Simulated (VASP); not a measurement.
# MnRu (P-6m2) in VASP: notebook

The runs below take MnRu through single point, with PBEsol.

All numbers are computed with VASP 6.6.1; they aren't measurements. Logs are shortened: lines on timing, memory, paths and dates and some standing lists are left out, and cuts for length are marked.

## Step 1: The cell of the first run

It takes space group P-6m2 (No. 187, hexagonal). Conventional cell: a = 2.625 Å, b = 2.625 Å, c = 4.066 Å, α = 90.00°, β = 90.00°, γ = 120.00°. Mn (site symmetry -6m2) has 6 Ru at 2.54 Å and 6 Mn at 2.63 Å within 3.3 Å. Within 3.3 Å of Ru (site symmetry -6m2) lie 6 Mn at 2.54 Å and 6 Ru at 2.63 Å.

## Step 2: Single point, PBEsol, collinear spin, ferromagnetic start

Input file INCAR:

```
SYSTEM = MnRu
PREC = Accurate
ENCUT = 520
EDIFF = 1E-7
ISMEAR = -1
SIGMA = 0.05
LREAL = .False.
LASPH = .True.
NELM = 150
ALGO = Normal
ISIF = 2
LWAVE = .False.
LCHARG = .False.
ISPIN = 2
MAGMOM = 0.9 0.9
LORBIT = 11
NUPDOWN = 1.8
LMAXMIX = 4
GGA = PS
NBANDS = 24
```

Input file KPOINTS:

```
Automatic mesh
0
Gamma
  13 13 7
  0 0 0
```

Input file POSCAR:

```
MnRu
1.0
    2.6252191426      0.0000000000      0.0000000000
   -1.3126095713      2.2735064680      0.0000000000
    0.0000000000      0.0000000000      4.0655071500
Mn Ru
1 1
Direct
    0.6666666667      0.3333333333      0.5000000000
    0.3333333333      0.6666666667      0.0000000000
```

Potentials or basis: VASP PAW PBE potentials, release 64 (Mn_pv, Ru_pv).

Command:

```sh
$ cat potpaw_PBE.64/Mn_pv/POTCAR potpaw_PBE.64/Ru_pv/POTCAR > POTCAR
$ mpirun -np 1 vasp_std > vasp.out
```

OUTCAR:

```text
SYSTEM = MnRu
   PREC = Accurate
   ENCUT = 520
   EDIFF = 1E-7
   ISMEAR = -1
   LREAL = .False.
   LASPH = .True.
   NELM = 150
   ISIF = 2
   ISPIN = 2
   LORBIT = 11
   NUPDOWN = 1.8
   GGA = PS

 ion  position               nearest neighbor table
   1  0.667  0.333  0.500-   2 2.54   2 2.54   2 2.54   2 2.54   2 2.54   2 2.54
   2  0.333  0.667  0.000-   1 2.54   1 2.54   1 2.54   1 2.54   1 2.54   1 2.54

  LATTYP: Found a hexagonal cell.
 ALAT       =     2.6252191426
 C/A-ratio  =     1.5486353440

  Lattice vectors:

 A1 = (   2.6252191426,   0.0000000000,   0.0000000000)
 A2 = (  -1.3126095713,   2.2735064680,   0.0000000000)
 A3 = (   0.0000000000,   0.0000000000,   4.0655071500)

Analysis of symmetry for initial positions (statically):
=====================================================================
 Subroutine PRICEL returns:
 Original cell was already a primitive cell.

 Routine SETGRP: Setting up the symmetry group for a
 hexagonal supercell.

 Subroutine GETGRP returns: Found 12 space group operations
 (whereof 12 operations were pure point group operations)
 out of a pool of 24 trial point group operations.

The static configuration has the point symmetry D_3h.

Analysis of symmetry for dynamics (positions and initial velocities):
=====================================================================
 Subroutine PRICEL returns:
 Original cell was already a primitive cell.

 Routine SETGRP: Setting up the symmetry group for a
 hexagonal supercell.

 Subroutine GETGRP returns: Found 12 space group operations
 (whereof 12 operations were pure point group operations)
 out of a pool of 24 trial point group operations.

The dynamic configuration has the point symmetry D_3h.

Analysis of structural, dynamic, and magnetic symmetry:
=====================================================================
 Subroutine PRICEL returns:
 Original cell was already a primitive cell.

 Routine SETGRP: Setting up the symmetry group for a
 hexagonal supercell.

 Subroutine GETGRP returns: Found 12 space group operations
 (whereof 12 operations were pure point group operations)
 out of a pool of 24 trial point group operations.

The overall configuration has the point symmetry D_3h.

 Subroutine INISYM returns: Found 12 space group operations
 (whereof 12 operations are pure point group operations),
 and found     1 'primitive' translations

----------------------------------------------------------------------------------------

                                     Primitive cell

  volume of cell :      24.2648

  direct lattice vectors                    reciprocal lattice vectors
     2.625219143  0.000000000  0.000000000     0.380920581  0.219924600  0.000000000
    -1.312609571  2.273506468  0.000000000     0.000000000  0.439849199  0.000000000
     0.000000000  0.000000000  4.065507150     0.000000000  0.000000000  0.245971773

  length of vectors
     2.625219143  2.625219143  4.065507150     0.439849199  0.439849199  0.245971773

  position of ions in fractional coordinates (direct lattice)
     0.666666667  0.333333333  0.500000000
     0.333333333  0.666666667  0.000000000

  ion indices of the primitive-cell ions
   primitive index   ion index
                 1           1
                 2           2

----------------------------------------------------------------------------------------

 KPOINTS: Automatic mesh

Automatic generation of k-mesh.
 Grid dimensions read from file:
 generate k-points for:   13   13    7

 Generating k-lattice:

  Cartesian coordinates                     Fractional coordinates (reciprocal lattice)
     0.029301583  0.016917277  0.000000000     0.076923077  0.000000000  0.000000000
     0.000000000  0.033834554  0.000000000     0.000000000  0.076923077  0.000000000
     0.000000000  0.000000000  0.035138825     0.000000000  0.000000000  0.142857143

  Length of vectors
     0.033834554  0.033834554  0.035138825

  Shift w.r.t. Gamma in fractional coordinates (k-lattice)
     0.000000000  0.000000000  0.000000000

 Subroutine IBZKPT returns following result:
 ===========================================

 Found     84 irreducible k-points:

 Following reciprocal coordinates:
            Coordinates               Weight
  0.000000  0.000000  0.000000      1.000000
  0.076923  0.000000  0.000000      6.000000
  0.153846 -0.000000  0.000000      6.000000
  0.230769 -0.000000  0.000000      6.000000
  0.307692 -0.000000  0.000000      6.000000
  0.384615 -0.000000  0.000000      6.000000
[... 16 lines left out ...]
  0.076923  0.000000  0.142857     12.000000
  0.153846 -0.000000  0.142857     12.000000
 [... further k-points ...]
   k-points           NKPTS =     84   k-points in BZ     NKDIM =     84   number of bands    NBANDS=     24
   number of dos      NEDOS =    301   number of ions     NIONS =      2
   total plane-waves  NPLWV =  12000
   dimension x,y,z NGX =    20 NGY =   20 NGZ =   30
   dimension x,y,z NGXF=    40 NGYF=   40 NGZF=   60
   ions per type =               1   1
   NGX,Y,Z   is equivalent  to a cutoff of  12.67, 12.67, 12.27 a.u.
   NGXF,Y,Z  is equivalent  to a cutoff of  25.33, 25.33, 24.54 a.u.
 SYSTEM =  MnRu
   PREC   = accura    normal or accurate (medium, high low for compatibility)
   ISTART =      0    job   : 0-new  1-cont  2-samecut
   ICHARG =      2    charge: 1-file 2-atom 10-const
   ISPIN  =      2    spin polarized calculation?
   LNONCOLLINEAR =      F non collinear calculations
   LSORBIT =      F    spin-orbit coupling
   LASPH  =      T    aspherical Exc in radial PAW
   ENCUT  =  520.0 eV  38.22 Ry    6.18 a.u.   4.88  4.88  7.56*2*pi/ulx,y,z
   NELM   =    150;   NELMIN=  2; NELMDL= -5     # of ELM steps
   EDIFF  = 0.1E-06   stopping-criterion for ELM
   LREAL  =      F    real-space projection
   EDIFFG = 0.1E-05   stopping-criterion for IOM
   NSW    =      0    number of steps for IOM
   IBRION =     -1    ionic relax: 0-MD 1-quasi-New 2-CG
   NFREE  =      0    steps in history (QN), initial steepest desc. (CG)
   ISIF   =      2    stress and relaxation
   ISYM   =      2    0-nonsym 1-usesym 2-fastsym
   POTIM  = 0.5000    time-step for ionic-motion
   TEBEG  =    0.0;   TEEND  =   0.0 temperature during run
   PSTRESS=    0.0 pullay stress
   NELECT =      27.0000    total number of electrons
   NUPDOWN=       1.8000    fix difference up-down
   EMIN   =  10.00;   EMAX   =-10.00  energy-range for DOS
   EFERMI =   0.00;   METHOD = LEGACY
   ISMEAR =    -1;   SIGMA  =   0.05  broadening in eV -4-tet -1-fermi 0-gaus
   EFERMI_NEDOS =   21; number of points for ismear=-14 and -15
   IALGO  =     38    algorithm
   IMIX   =      4    mixing-type and parameters
     AMIX     =   0.40;   BMIX     =  1.00
     AMIX_MAG =   1.60;   BMIX_MAG =  1.00
  volume/ion in A,a.u.               =      12.13        81.87
  Fermi-wavevector in a.u.,A,eV,Ry     =   1.696435  3.205798 39.156100  2.877892
  Thomas-Fermi vector in A             =   2.777298
   LORBIT       =     11    0 simple, 1 ext, 2 COOP (PROOUT), +10 PAW based schemes
   GGA     = PS    functional components
   LHFCALC =     F    Hartree Fock is set to
   AEXX    =    0.0000 exact exchange contribution
   IVDW    =     0    specifies the selected vdW correction
   LEPSILON=     F    determine dielectric tensor
   LRPA    =     F    only Hartree local field effects (RPA)
 spin polarized calculation
  energy-cutoff  :      520.00
  volume of cell :       24.26
 maximum number of plane-waves:       679
 NGX is ok and might be reduce to    20
   NGX =  9   NGY =  9   NGZ = 15

 number of electron      27.0000017 magnetization       1.8000002

 Free energy of the ion-electron system (eV)
  ---------------------------------------------------
  ext. energy  EPLUGINS =         0.00000000
  ---------------------------------------------------
  free energy    TOTEN  =       -19.56660623 eV

  energy without entropy =      -19.53984269  energy(sigma->0) =      -19.55322446

 E-fermi :  11.5906     XC(G=0): -14.2198

 val. band max:       12.0923247212   @ k =   0.1538   0.1538   0.1429
 cond. band min:      11.5932724355   @ k =   0.3077   0.0769   0.1429
 fundamental gap:     -0.4990522857
 Fermi energy:        12.0981882103

 spin component 1

 k-point     1 :       0.0000    0.0000    0.0000
  band No.  band energies     occupation
      1     -36.9586      1.00000
      2     -36.6694      1.00000
      3     -36.6694      1.00000
      4     -31.0033      1.00000
      5     -30.5917      1.00000
      6     -30.5917      1.00000
[... 16 lines left out ...]
     23      33.0421      0.00000
     24      34.8220      0.00000

 k-point     2 :       0.0769    0.0000    0.0000
  band No.  band energies     occupation
      1     -36.9542      1.00000
      2     -36.6885      1.00000
      3     -36.6740      1.00000
      4     -30.9974      1.00000
      5     -30.6517      1.00000
      6     -30.6053      1.00000
[... 16 lines left out ...]
     23      32.4440      0.00000
     24      33.4479      0.00000

 k-point     3 :       0.1538   -0.0000    0.0000
  band No.  band energies     occupation
      1     -36.9421      1.00000
      2     -36.7412      1.00000
      3     -36.6868      1.00000
      4     -30.9808      1.00000
      5     -30.8163      1.00000
      6     -30.6430      1.00000
[... 16 lines left out ...]
     23      31.3963      0.00000
     24      32.1601      0.00000
[... 514 lines left out ...]
 k-point    23 :       0.0769    0.0000    0.1429
  band No.  band energies     occupation
      1     -36.9484      1.00000
      2     -36.6885      1.00000
      3     -36.6739      1.00000
      4     -31.0077      1.00000
      5     -30.6517      1.00000
      6     -30.6056      1.00000
[... 16 lines left out ...]
     23      32.7414      0.00000
     24      33.4009      0.00000

 k-point    24 :       0.1538   -0.0000    0.1429
  band No.  band energies     occupation
      1     -36.9376      1.00000
      2     -36.7415      1.00000
      3     -36.6866      1.00000
      4     -30.9892      1.00000
      5     -30.8155      1.00000
      6     -30.6434      1.00000
[... 16 lines left out ...]
     23      31.5785      0.00000
     24      31.6220      0.00000

 [... further k-points ...]

 spin component 2

 k-point     1 :       0.0000    0.0000    0.0000
  band No.  band energies     occupation
      1     -35.2799      1.00000
      2     -34.8692      1.00000
      3     -34.8692      1.00000
      4     -31.0243      1.00000
      5     -30.5362      1.00000
      6     -30.5362      1.00000
[... 16 lines left out ...]
     23      33.3202      0.00000
     24      35.2655      0.00000

 k-point     2 :       0.0769    0.0000    0.0000
  band No.  band energies     occupation
      1     -35.2743      1.00000
      2     -34.8895      1.00000
      3     -34.8741      1.00000
      4     -31.0194      1.00000
      5     -30.5961      1.00000
      6     -30.5498      1.00000
[... 16 lines left out ...]
     23      32.5751      0.00000
     24      33.9277      0.00000

 k-point     3 :       0.1538   -0.0000    0.0000
  band No.  band energies     occupation
      1     -35.2589      1.00000
      2     -34.9456      1.00000
      3     -34.8877      1.00000
      4     -31.0059      1.00000
      5     -30.7602      1.00000
      6     -30.5872      1.00000
[... 16 lines left out ...]
     23      31.8810      0.00000
     24      32.4094      0.00000
[... 514 lines left out ...]
 k-point    23 :       0.0769    0.0000    0.1429
  band No.  band energies     occupation
      1     -35.2653      1.00000
      2     -34.8895      1.00000
      3     -34.8739      1.00000
      4     -31.0332      1.00000
      5     -30.5961      1.00000
      6     -30.5502      1.00000
[... 16 lines left out ...]
     23      33.0673      0.00000
     24      33.8492      0.00000

 k-point    24 :       0.1538   -0.0000    0.1429
  band No.  band energies     occupation
      1     -35.2518      1.00000
      2     -34.9461      1.00000
      3     -34.8874      1.00000
      4     -31.0170      1.00000
      5     -30.7591      1.00000
      6     -30.5877      1.00000
[... 16 lines left out ...]
     23      31.8821      0.00000
     24      32.0535      0.00000

 [... further k-points ...]

------------------------ aborting loop because EDIFF is reached ----------------------------------------

  FORCE on cell =-STRESS in cart. coord.  units (eV):
  Direction    XX          YY          ZZ          XY          YZ          ZX
  --------------------------------------------------------------------------------------
  -------------------------------------------------------------------------------------
  Total        0.7635323      0.7635323      0.7303538      0.0000000      0.0000000     -0.0000000
  in kB       50.4152017     50.4152017     48.2244619      0.0000000      0.0000000     -0.0000000
  external PRESSURE =      49.6849551 kB  Pullay stress =       0.0000000 kB

 VOLUME and BASIS-vectors are now :
 -----------------------------------------------------------------------------
  energy-cutoff  :      520.00
  volume of cell :       24.26
      direct lattice vectors                 reciprocal lattice vectors
     2.625219143  0.000000000  0.000000000     0.380920581  0.219924600  0.000000000
    -1.312609571  2.273506468  0.000000000     0.000000000  0.439849199  0.000000000
     0.000000000  0.000000000  4.065507150     0.000000000  0.000000000  0.245971773

 POSITION                                       TOTAL-FORCE (eV/Angst)
 -----------------------------------------------------------------------------------
      1.31261      0.75784      2.03275         0.000000     -0.000000      0.000000
     -0.00000      1.51567      0.00000        -0.000000      0.000000      0.000000
 -----------------------------------------------------------------------------------
    total drift:                               -0.000001      0.000000      0.000000

  FREE ENERGIE OF THE ION-ELECTRON SYSTEM (eV)
  ---------------------------------------------------
  free  energy   TOTEN  =       -19.5666062290 eV

  energy  without entropy=      -19.5398426929  energy(sigma->0) =      -19.55322446

 total charge

# of ion       s       p       d       tot
------------------------------------------
    1        0.395   6.363   5.124  11.882
    2        0.443   6.342   6.044  12.828
--------------------------------------------------
tot          0.838  12.704  11.167  24.710

 magnetization (x)

# of ion       s       p       d       tot
------------------------------------------
    1        0.004   0.035   1.647   1.685
    2       -0.006   0.014   0.016   0.024
--------------------------------------------------
tot         -0.002   0.049   1.663   1.710
```

Wall time 64 s (1 thread of AMD EPYC 7R13 (Zen 3), shared host); peak memory 0.17 GiB.

Results:

```yaml
Free_energy: -19.5666 eV
Pressure: 5.0 GPa
Net_moment: 1.80 μB per cell
Site_moments: Mn +1.69; Ru +0.02 μB
Valence_electrons_inside_the_program's_atomic_spheres: Mn 11.88; Ru 12.83
```

Stress tensor (GPa, compression positive):
```
5.04 0.00 0.00
0.00 5.04 0.00
0.00 0.00 4.82
```

Caveat: the cell stands under pressure; the PAW data sets were made with another functional, which shifts forces and pressure a little; the total moment is fixed, so each spin has its own Fermi level and the state may be an excited one.

## Step 3: Single point, PBEsol, collinear spin, ferromagnetic start

Input file INCAR:

```
  PREC = Accurate
  ENCUT = 520
  EDIFF = 1E-6
  ISMEAR = -1
  SIGMA = 0.05
  LREAL = F
  LASPH = T
  NELM = 150
  ALGO = Normal
  ISIF = 2
  LWAVE = F
  LCHARG = F
  ISPIN = 2
  MAGMOM = 1.2 1.2
  LORBIT = 11
  NUPDOWN = 2.4
  LMAXMIX = 4
  GGA = PS
  NBANDS = 24
```

Input file KPOINTS:

```
Automatic mesh
0
Gamma
  13 13 7
```

POSCAR is that of step 2.

Potentials or basis: VASP PAW PBE potentials, release 64 (Mn_pv, Ru_pv).

Command:

```sh
$ cat potpaw_PBE.64/Mn_pv/POTCAR potpaw_PBE.64/Ru_pv/POTCAR > POTCAR
$ mpirun -np 1 vasp_std > vasp.out
```

Wall time 57 s (1 thread of AMD EPYC 7R13 (Zen 3), shared host); peak memory 0.17 GiB.

The run converged. Its results:

```
Free energy                                           : -19.4038 eV
Pressure                                              : 11.2 GPa
Net moment                                            : 2.40 μB per cell
Site moments                                          : Mn +2.20; Ru +0.08 μB
Valence electrons inside the program's atomic spheres : Mn 11.88; Ru 12.85
```

Stress tensor (GPa, compression positive):
```
12.67  0.00  0.00
 0.00 12.67  0.00
 0.00  0.00  8.23
```

Caveat: the cell stands under pressure; the PAW data sets were made with another functional, which shifts forces and pressure a little; the total moment is fixed, so each spin has its own Fermi level and the state may be an excited one.

(Continued in part 2 of 2.)
